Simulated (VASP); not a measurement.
## Which magnetic order does CuSiO3 take?

Wanted: the lowest of several collinear orders of CuSiO3. The start is a computed cell from the Materials Project.

Method: PBE, DFT+U (Cu d 6 eV), spin-polarised, from parallel moments; plane waves and PAW (Si, Cu, O), in the first sound run; inputs show where later runs differ, in VASP 6.6.1.

## 1. The structure

It takes space group Pmma (No. 51, orthorhombic). The conventional cell has a = 8.958 Å, b = 2.860 Å, c = 4.918 Å, α = 90.00°, β = 90.00°, γ = 90.00°. Nearest to Si lie 4 O at 1.64 to 1.67 Å. Cu has 4 O at 1.93 Å nearest. Nearest to O lie 1 Si at 1.64 Å and 2 Cu at 1.93 Å. O has 2 Si at 1.67 Å nearest. Farther neighbours and most contacts between anions are not listed.

## 2. Magnetic order, 10 atoms, start order ferro

Each run starts from other signs of the moments at the same geometry and cutoff; gentle mixing helps it keep them. Any wave vector in a name is a fraction of the reciprocal vectors of the first cell as typed.

File INCAR:

```
SYSTEM = CuSiO3
PREC = Normal
ENCUT = 480
EDIFF = 1E-06
NELM = 150
ISMEAR = -1
SIGMA = 0.02
LREAL = .FALSE.
ALGO = Normal
GGA = PE
NBANDS = 43
ISPIN = 2
MAGMOM = 0 0 1 1 0 0 0 0 0 0
LDAU = .TRUE.
LDAUTYPE = 2
LDAUL = -1 2 -1
LDAUU = 0 6 0
LDAUJ = 0 0 0
LDAUPRINT = 1
LASPH = .TRUE.
LMAXMIX = 4
LORBIT = 11
LWAVE = .FALSE.
LCHARG = .TRUE.
KPAR = 4
AMIX = 0.2
BMIX = 1E-04
AMIX_MAG = 0.8
BMIX_MAG = 1E-04
```

File POSCAR:

```
CuSiO3
1.0
    8.9581390000      0.0000000000      0.0000000000
    0.0000000000      2.8602530000      0.0000000000
    0.0000000000      0.0000000000      4.9182360000
Si Cu O
2 2 6
Direct
    0.7500000000      0.5000000000      0.8778590000
    0.2500000000      0.5000000000      0.1221410000
    0.5000000000      0.0000000000      0.5000000000
    0.0000000000      0.0000000000      0.5000000000
    0.5972540000      0.5000000000      0.6956570000
    0.4027460000      0.5000000000      0.3043430000
    0.9027460000      0.5000000000      0.6956570000
    0.0972540000      0.5000000000      0.3043430000
    0.2500000000      0.0000000000      0.9452320000
    0.7500000000      0.0000000000      0.0547680000
```

File KPOINTS:

```
Automatic mesh
0
Gamma
4 10 6
0 0 0
```

Potentials, in the order of the species: Si, Cu and O (PBE family, release 64).

Launch:

```bash
mpirun -np 4 vasp_std
```

Output:

```text
[banner, memory and clock lines left out]
running    4 mpi-ranks, on    1 nodes
 distrk:  each k-point on    1 cores,    4 groups
 distr:  one band on    1 cores,    1 groups

 POSCAR found type information on POSCAR SiCuO
 POSCAR found :  3 types and      10 ions
 LDA part: xc-table for (Slater+PW92), standard interpolation
 POSCAR, INCAR and KPOINTS ok, starting setup
 FFT: planning ... GRIDC
 FFT: planning ... GRID_SOFT
 FFT: planning ... GRID
 WAVECAR not read
 entering main loop
       N       E                     dE             d eps       ncg     rms          rms(c)
DAV:   1     0.788869698564E+03    0.78887E+03   -0.29214E+04 12400   0.173E+03
DAV:   2     0.625864494286E+02   -0.72628E+03   -0.66310E+03 13703   0.455E+02
DAV:   3    -0.645788317599E+02   -0.12717E+03   -0.12267E+03 14000   0.211E+02
DAV:   4    -0.726883757548E+02   -0.81095E+01   -0.79982E+01 17640   0.560E+01
DAV:   5    -0.729503615200E+02   -0.26199E+00   -0.26135E+00 16904   0.925E+00    0.248E+01
DAV:   6    -0.650250405362E+02    0.79253E+01   -0.18449E+01 19114   0.640E+01    0.140E+01
DAV:   7    -0.635030570909E+02    0.15220E+01   -0.12870E+01 20781   0.660E+01    0.706E+00
DAV:   8    -0.636422140403E+02   -0.13916E+00   -0.27347E+00 18921   0.394E+01    0.446E+00
DAV:   9    -0.637354119116E+02   -0.93198E-01   -0.23443E-01 19936   0.943E+00    0.227E+00
DAV:  10    -0.637519909629E+02   -0.16579E-01   -0.19710E-01 19312   0.172E+01    0.798E-01
DAV:  11    -0.637579526673E+02   -0.59617E-02   -0.75256E-02 18350   0.298E+00    0.405E-01
DAV:  12    -0.637587651668E+02   -0.81250E-03   -0.85948E-03 21536   0.174E+00    0.253E-01
DAV:  13    -0.637590405650E+02   -0.27540E-03   -0.37737E-03 20552   0.808E-01    0.118E-01
DAV:  14    -0.637591760009E+02   -0.13544E-03   -0.40307E-04 19624   0.377E-01    0.542E-02
DAV:  15    -0.637591975796E+02   -0.21579E-04   -0.13938E-04 19216   0.122E-01    0.230E-02
DAV:  16    -0.637591889271E+02    0.86524E-05   -0.59576E-05 19032   0.734E-02    0.120E-02
DAV:  17    -0.637591931827E+02   -0.42556E-05   -0.12332E-05 18032   0.332E-02    0.453E-03
DAV:  18    -0.637591935711E+02   -0.38838E-06   -0.26703E-07  7551   0.119E-02
   1 F= -.63759194E+02 E0= -.63759194E+02  d E =-.440723E-12  mag=     2.0000
```

Run time: 57 s. Hardware: 4 MPI ranks of Intel Xeon 6975P-C (Granite Rapids), shared host; peak memory 2.1 GiB.

The logs omit lines about the potential files and the build; timing stands in the text.

Parts of OUTCAR (step 2):

```text
ion  position               nearest neighbor table
   1  0.750  0.500  0.878-   5 1.64   7 1.64  10 1.67  10 1.67
   2  0.250  0.500  0.122-   6 1.64   8 1.64   9 1.67   9 1.67
   3  0.500  0.000  0.500-   5 1.93   6 1.93   5 1.93   6 1.93
   4  0.000  0.000  0.500-   7 1.93   8 1.93   7 1.93   8 1.93
   5  0.597  0.500  0.696-   1 1.64   3 1.93   3 1.93
   6  0.403  0.500  0.304-   2 1.64   3 1.93   3 1.93
   7  0.903  0.500  0.696-   1 1.64   4 1.93   4 1.93
   8  0.097  0.500  0.304-   2 1.64   4 1.93   4 1.93
   9  0.250  0.000  0.945-   2 1.67   2 1.67
  10  0.750  0.000  0.055-   1 1.67   1 1.67

  LATTYP: Found a simple orthorhombic cell.
 ALAT       =     2.8602530000
 B/A-ratio  =     1.7195108265
 C/A-ratio  =     3.1319393774

 Subroutine GETGRP returns: Found  8 space group operations
 (whereof  4 operations were pure point group operations)

The static configuration has the point symmetry C_2h.
 The point group associated with its full space group is D_2h.

 Found     72 irreducible k-points:

   k-points           NKPTS =     72   k-points in BZ     NKDIM =     72   number of bands    NBANDS=     43

   dimension x,y,z NGX =    48 NGY =   16 NGZ =   28
   dimension x,y,z NGXF=    96 NGYF=   32 NGZF=   56

   ENCUT  =  480.0 eV  35.28 Ry    5.94 a.u.  16.00  5.11  8.79*2*pi/ulx,y,z

   NELECT =      66.0000    total number of electrons

 k-points in reciprocal lattice and weights: Automatic mesh
   0.00000000  0.00000000  0.00000000       0.004
   0.25000000  0.00000000  0.00000000       0.008
   0.50000000  0.00000000  0.00000000       0.004
   0.00000000  0.10000000  0.00000000       0.008
   0.25000000  0.10000000  0.00000000       0.017
   0.50000000  0.10000000  0.00000000       0.008
   0.00000000  0.20000000  0.00000000       0.008
   0.25000000  0.20000000  0.00000000       0.017
   0.50000000  0.20000000  0.00000000       0.008
[...]
0.25000000  0.50000000  0.50000000       0.008
   0.50000000  0.50000000  0.50000000       0.004

atom =   3  type =  2  l = 2

 onsite density matrix

spin component  1

  1.0065  0.0293  0.0000  0.0000  0.0000
  0.0293  1.0106  0.0000  0.0000  0.0000
  0.0000  0.0000  0.9796  0.0018  0.0008
  0.0000  0.0000  0.0018  0.9736  0.0044
  0.0000  0.0000  0.0008  0.0044  0.9783

spin component  2

  0.6518 -0.3427  0.0000  0.0000  0.0000
 -0.3427  0.6177  0.0000  0.0000  0.0000
  0.0000  0.0000  0.9784  0.0024  0.0008
  0.0000  0.0000  0.0024  0.9704  0.0060
  0.0000  0.0000  0.0008  0.0060  0.9768

 occupancies and eigenvectors

  o =  0.2916  v =  0.0000  0.0000  0.0000  0.0000  0.0000 -0.6893 -0.7245  0.0000  0.0000  0.0000      0.0000  0.0000  0.0000  0.0000  0.0000  0.0000  0.0000  0.0000  0.0000  0.0000
  o =  0.9666  v =  0.0000  0.0000  0.0000  0.0000  0.0000  0.0000  0.0000  0.1427 -0.8590  0.4917      0.0000  0.0000  0.0000  0.0000  0.0000  0.0000  0.0000  0.0000  0.0000  0.0000
  o =  0.9708  v =  0.0000  0.0000  0.1263 -0.8621  0.4907  0.0000  0.0000  0.0000  0.0000  0.0000      0.0000  0.0000  0.0000  0.0000  0.0000  0.0000  0.0000  0.0000  0.0000  0.0000
  o =  0.9774  v =  0.0000  0.0000  0.0000  0.0000  0.0000  0.0000  0.0000 -0.8274  0.1691  0.5355      0.0000  0.0000  0.0000  0.0000  0.0000  0.0000  0.0000  0.0000  0.0000  0.0000
  o =  0.9779  v =  0.0000  0.0000  0.0000  0.0000  0.0000 -0.7245  0.6893  0.0000  0.0000  0.0000      0.0000  0.0000  0.0000  0.0000  0.0000  0.0000  0.0000  0.0000  0.0000  0.0000
  o =  0.9786  v =  0.0000  0.0000 -0.8177  0.1895  0.5435  0.0000  0.0000  0.0000  0.0000  0.0000      0.0000  0.0000  0.0000  0.0000  0.0000  0.0000  0.0000  0.0000  0.0000  0.0000
  o =  0.9792  v = -0.7312  0.6822  0.0000  0.0000  0.0000  0.0000  0.0000  0.0000  0.0000  0.0000      0.0000  0.0000  0.0000  0.0000  0.0000  0.0000  0.0000  0.0000  0.0000  0.0000
  o =  0.9816  v =  0.0000  0.0000  0.0000  0.0000  0.0000  0.0000  0.0000 -0.5432 -0.4832 -0.6866      0.0000  0.0000  0.0000  0.0000  0.0000  0.0000  0.0000  0.0000  0.0000  0.0000
  o =  0.9821  v =  0.0000  0.0000 -0.5616 -0.4699 -0.6810  0.0000  0.0000  0.0000  0.0000  0.0000      0.0000  0.0000  0.0000  0.0000  0.0000  0.0000  0.0000  0.0000  0.0000  0.0000
  o =  1.0380  v =  0.6822  0.7312  0.0000  0.0000  0.0000  0.0000  0.0000  0.0000  0.0000  0.0000      0.0000  0.0000  0.0000  0.0000  0.0000  0.0000  0.0000  0.0000  0.0000  0.0000

atom =   4  type =  2  l = 2

 onsite density matrix

spin component  1

  1.0065 -0.0293  0.0000  0.0000  0.0000
 -0.0293  1.0106  0.0000  0.0000  0.0000
  0.0000  0.0000  0.9796 -0.0018  0.0008
  0.0000  0.0000 -0.0018  0.9736 -0.0044
  0.0000  0.0000  0.0008 -0.0044  0.9783

spin component  2

  0.6518  0.3427  0.0000  0.0000  0.0000
  0.3427  0.6177  0.0000  0.0000  0.0000
  0.0000  0.0000  0.9784 -0.0024  0.0008
  0.0000  0.0000 -0.0024  0.9704 -0.0060
  0.0000  0.0000  0.0008 -0.0060  0.9768

 occupancies and eigenvectors

  o =  0.2916  v =  0.0000  0.0000  0.0000  0.0000  0.0000  0.6893 -0.7245  0.0000  0.0000  0.0000      0.0000  0.0000  0.0000  0.0000  0.0000  0.0000  0.0000  0.0000  0.0000  0.0000
  o =  0.9666  v =  0.0000  0.0000  0.0000  0.0000  0.0000  0.0000  0.0000  0.1427  0.8590  0.4917      0.0000  0.0000  0.0000  0.0000  0.0000  0.0000  0.0000  0.0000  0.0000  0.0000
  o =  0.9708  v =  0.0000  0.0000  0.1263  0.8621  0.4907  0.0000  0.0000  0.0000  0.0000  0.0000      0.0000  0.0000  0.0000  0.0000  0.0000  0.0000  0.0000  0.0000  0.0000  0.0000
  o =  0.9774  v =  0.0000  0.0000  0.0000  0.0000  0.0000  0.0000  0.0000  0.8274  0.1691 -0.5355      0.0000  0.0000  0.0000  0.0000  0.0000  0.0000  0.0000  0.0000  0.0000  0.0000
  o =  0.9779  v =  0.0000  0.0000  0.0000  0.0000  0.0000 -0.7245 -0.6893  0.0000  0.0000  0.0000      0.0000  0.0000  0.0000  0.0000  0.0000  0.0000  0.0000  0.0000  0.0000  0.0000
  o =  0.9786  v =  0.0000  0.0000  0.8177  0.1895 -0.5435  0.0000  0.0000  0.0000  0.0000  0.0000      0.0000  0.0000  0.0000  0.0000  0.0000  0.0000  0.0000  0.0000  0.0000  0.0000
  o =  0.9792  v = -0.7312 -0.6822  0.0000  0.0000  0.0000  0.0000  0.0000  0.0000  0.0000  0.0000      0.0000  0.0000  0.0000  0.0000  0.0000  0.0000  0.0000  0.0000  0.0000  0.0000
  o =  0.9816  v =  0.0000  0.0000  0.0000  0.0000  0.0000  0.0000  0.0000 -0.5432  0.4832 -0.6866      0.0000  0.0000  0.0000  0.0000  0.0000  0.0000  0.0000  0.0000  0.0000  0.0000
  o =  0.9821  v =  0.0000  0.0000 -0.5616  0.4699 -0.6810  0.0000  0.0000  0.0000  0.0000  0.0000      0.0000  0.0000  0.0000  0.0000  0.0000  0.0000  0.0000  0.0000  0.0000  0.0000
  o =  1.0380  v = -0.6822  0.7312  0.0000  0.0000  0.0000  0.0000  0.0000  0.0000  0.0000  0.0000      0.0000  0.0000  0.0000  0.0000  0.0000  0.0000  0.0000  0.0000  0.0000  0.0000

 average (electrostatic) potential at core
       1 -86.3846       2 -86.3846       3 -67.9180       4 -67.9180       5 -71.8261
       6 -71.8261       7 -71.8261       8 -71.8261       9 -72.4876      10 -72.4876

 E-fermi :   2.8062

 spin component 1
 k-point     1 :       0.0000    0.0000    0.0000
  band No.  band energies     occupation
    ...
     30       0.6101      1.00000
     31       0.6138      1.00000
     32       1.6052      1.00000
     33       2.0937      1.00000
     34       2.3265      1.00000
     35       5.8900      0.00000
     36       7.5862      0.00000
     37       8.9730      0.00000
     38       9.2288      0.00000
     39       9.3283      0.00000
    ...

 k-point     2 :       0.2500    0.0000    0.0000
  band No.  band energies     occupation
    ...
     30       0.5911      1.00000
     31       0.8365      1.00000
     32       1.4937      1.00000
     33       2.1302      1.00000
     34       2.2945      1.00000
     35       6.1195      0.00000
     36       7.3290      0.00000
     37       8.7120      0.00000
     38       9.1067      0.00000
     39       9.9209      0.00000
    ...

 k-point     3 :       0.5000    0.0000    0.0000
  band No.  band energies     occupation
    ...
     30       0.5407      1.00000
     31       1.2028      1.00000
     32       1.2028      1.00000
     33       2.2147      1.00000
     34       2.2147      1.00000
     35       6.6952      0.00000
     36       6.6952      0.00000
     37       8.8410      0.00000
     38       8.8410      0.00000
     39      10.4598      0.00000
    ...

 k-point     4 :       0.0000    0.1000    0.0000
  band No.  band energies     occupation
    ...
     30       0.5817      1.00000
     31       0.6944      1.00000
     32       1.5927      1.00000
     33       1.8464      1.00000
     34       2.1419      1.00000
     35       6.3268      0.00000
     36       7.9360      0.00000
     37       9.0845      0.00000
     38       9.5574      0.00000
     39       9.6117      0.00000
    ...

 k-point     5 :       0.2500    0.1000    0.0000
  band No.  band energies     occupation
    ...
     30       0.5587      1.00000
     31       0.8782      1.00000
     32       1.4697      1.00000
     33       1.9029      1.00000
     34       2.0998      1.00000
     35       6.5358      0.00000
     36       7.6732      0.00000
     37       8.9547      0.00000
     38       9.4678      0.00000
     39      10.0054      0.00000
    ...

 k-point     6 :       0.5000    0.1000    0.0000
  band No.  band energies     occupation
    ...
     30       0.4967      1.00000
     31       1.1958      1.00000
     32       1.1958      1.00000
     33       2.0037      1.00000
     34       2.0037      1.00000
     35       7.0678      0.00000
     36       7.0678      0.00000
     37       9.1546      0.00000
     38       9.1546      0.00000
     39      10.4694      0.00000
    ...

  Total       -0.8415751     -1.1814064     -0.5091506      0.0000000      0.0000000     -0.0000000
  in kB      -10.6997057    -15.0202894     -6.4732924      0.0000000      0.0000000     -0.0000000
  external PRESSURE =     -10.7310959 kB  Pullay stress =       0.0000000 kB

  energy-cutoff  :      480.00
  volume of cell :      126.02
      direct lattice vectors                 reciprocal lattice vectors
     8.958139000  0.000000000  0.000000000     0.111630329  0.000000000  0.000000000
     0.000000000  2.860253000  0.000000000     0.000000000  0.349619422  0.000000000
     0.000000000  0.000000000  4.918236000     0.000000000  0.000000000  0.203324932

 POSITION                                       TOTAL-FORCE (eV/Angst)
 -----------------------------------------------------------------------------------
      6.71860      1.43013      4.31752        -0.000000      0.000000     -0.137395
      2.23953      1.43013      0.60072        -0.000000     -0.000000      0.137395
      4.47907      0.00000      2.45912        -0.000000      0.000000      0.000000
      0.00000      0.00000      2.45912        -0.000000      0.000000      0.000000
      5.35028      1.43013      3.42141        -0.032055     -0.000000     -0.154700
      3.60785      1.43013      1.49683         0.032055      0.000000      0.154700
      8.08692      1.43013      3.42141         0.032055     -0.000000     -0.154700
      0.87121      1.43013      1.49683        -0.032055      0.000000      0.154700
      2.23953      0.00000      4.64887        -0.000000      0.000000     -0.139443
      6.71860      0.00000      0.26936         0.000000      0.000000      0.139443
 -----------------------------------------------------------------------------------
    total drift:                                0.000000     -0.000000     -0.000000

  FREE ENERGIE OF THE ION-ELECTRON SYSTEM (eV)
  ---------------------------------------------------
  free  energy   TOTEN  =       -63.7591935711 eV

  energy  without entropy=      -63.7591935711  energy(sigma->0) =      -63.75919357

 total charge
# of ion       s       p       d       tot
------------------------------------------
    1        0.652   0.959   0.000   1.611
    2        0.652   0.959   0.000   1.611
    3        0.358   0.390   9.123   9.870
    4        0.358   0.390   9.123   9.870
    5        1.553   3.581   0.000   5.134
    6        1.553   3.581   0.000   5.134
    7        1.553   3.581   0.000   5.134
    8        1.553   3.581   0.000   5.134
    9        1.557   3.614   0.000   5.171
   10        1.557   3.614   0.000   5.171
--------------------------------------------------
tot         11.344  24.248  18.245  53.837

 magnetization (x)
# of ion       s       p       d       tot
------------------------------------------
    1        0.002   0.007   0.000   0.009
    2        0.002   0.007   0.000   0.009
    3       -0.003  -0.001   0.753   0.750
    4       -0.003  -0.001   0.753   0.750
    5        0.011   0.089   0.000   0.100
    6        0.011   0.089   0.000   0.100
    7        0.011   0.089   0.000   0.100
    8        0.011   0.089   0.000   0.100
    9        0.000   0.013   0.000   0.014
   10        0.000   0.013   0.000   0.014
--------------------------------------------------
tot          0.042   0.394   1.507   1.943

[... 6 further parts left out ...]
```

The magnetic state follows from one typed start and may not be the lowest. The gap is read on the k-mesh alone, so it is an upper bound where the band edges lie off the mesh.

Numbers from this step:

| Item | Value |
| --- | --- |
| electronic cycles | 18 |
| electrons | 66 |
| free energy (TOTEN) | -63.7592 eV |
| Fermi energy | 2.806 eV |
| moment of the cell, from the last line of the log | 2 μB |
| metallic | no |
| gap on the k-mesh | 2.293 eV |
| least direct gap on the k-mesh | 2.715 eV |

Spin moment in the PAW sphere by atom:

```tsv
atom	spin moment in the PAW sphere (μB)
Si1	0.009
Si2	0.009
Cu3	0.750
Cu4	0.750
O5	0.100
O6	0.100
O7	0.100
O8	0.100
O9	0.014
O10	0.014
```

Force by atom:

```tsv
atom	x (eV/Å)	y (eV/Å)	z (eV/Å)	size
Si1	0.000	0.000	-0.137	0.137
Si2	0.000	0.000	0.137	0.137
Cu3	0.000	0.000	0.000	0.000
Cu4	0.000	0.000	0.000	0.000
O5	-0.032	0.000	-0.155	0.158
O6	0.032	0.000	0.155	0.158
O7	0.032	0.000	-0.155	0.158
O8	-0.032	0.000	0.155	0.158
O9	0.000	0.000	-0.139	0.139
O10	0.000	0.000	0.139	0.139
```

Spin density in the ac plane at fractional y = 0.500, with atoms of Si and O within 0.2 Å of it.

Ten even steps from '0' (0.00 e/Å³) to '9' (0.20 e/Å³), each cell a mean:
```
0000000000000000000000000
0000000000000000000000000
0000000000000001000000100
0000000000000156100000561
0000000000000165000000571
0000000000000011000000110
0000000000000000000000000
0241000001420000000000000
0493000002940000000000000
0132000001310000000000000
0000000000000000000000000
0000000000000000000000000
0000000000000000000000000
```
Columns run along a (9.0 Å), rows up along c (4.9 Å). Atoms in or near the plane, at fractional coordinates: Si at (0.75, 0.88), Si at (0.25, 0.12), O at (0.60, 0.70), O at (0.40, 0.30), O at (0.90, 0.70), O at (0.10, 0.30).

Valence density in the ac plane at fractional y = 0.500, with atoms of Si and O within 0.2 Å of it. It is the smooth field of the valence electrons, not physical close to the nuclei.

Values in e/Å³, 7 rows by 16 columns, each cell a mean:
```
0.0 0.0 0.1 0.1 0.2 0.1 0.0 0.0 0.1 0.4 0.5 0.2 0.1 0.4 0.4 0.2
0.2 0.0 0.0 0.0 0.0 0.0 0.0 0.1 1.0 4.2 2.7 0.6 0.4 1.7 4.4 2.1
0.2 0.1 0.0 0.0 0.0 0.0 0.1 0.1 1.0 4.0 2.4 0.4 0.2 1.3 4.2 2.0
0.3 0.8 0.5 0.1 0.1 0.3 0.8 0.5 0.2 0.3 0.2 0.1 0.0 0.2 0.3 0.3
1.3 5.4 3.3 0.5 0.3 1.8 5.7 2.6 0.3 0.1 0.0 0.0 0.0 0.0 0.0 0.1
0.6 2.6 1.8 0.5 0.3 1.2 2.7 1.3 0.2 0.0 0.0 0.1 0.1 0.0 0.0 0.1
0.1 0.2 0.3 0.2 0.1 0.3 0.2 0.1 0.0 0.0 0.1 0.2 0.2 0.1 0.0 0.0
```
Columns run along a (9.0 Å), rows up along c (4.9 Å). Atoms in or near the plane, at fractional coordinates: Si at (0.75, 0.88), Si at (0.25, 0.12), O at (0.60, 0.70), O at (0.40, 0.30), O at (0.90, 0.70), O at (0.10, 0.30).

The largest moment at the end is 0.75 μB, and the moments of the cell sum to 2.00 μB.

(Continued in part 2 of 3.)

[Lines on the potential files, build, host, timing and source positions are cut from VASP's logs without a mark.]

[Logs are printed without paths, hosts, clocks, repeated set-up lines and the standing remarks that a program may print on its own settings, such as how far it seeks lower states.]

[Hosts, paths, dates, database ids (printed as entryN), source tags and the programs' standing remarks are cut or masked in the printed files.]

[Runs that stopped without an error message from VASP are left out.]

[In band tables of VASP the shares of atoms and orbitals are scaled to a sum of 1 inside the atoms' spheres.]
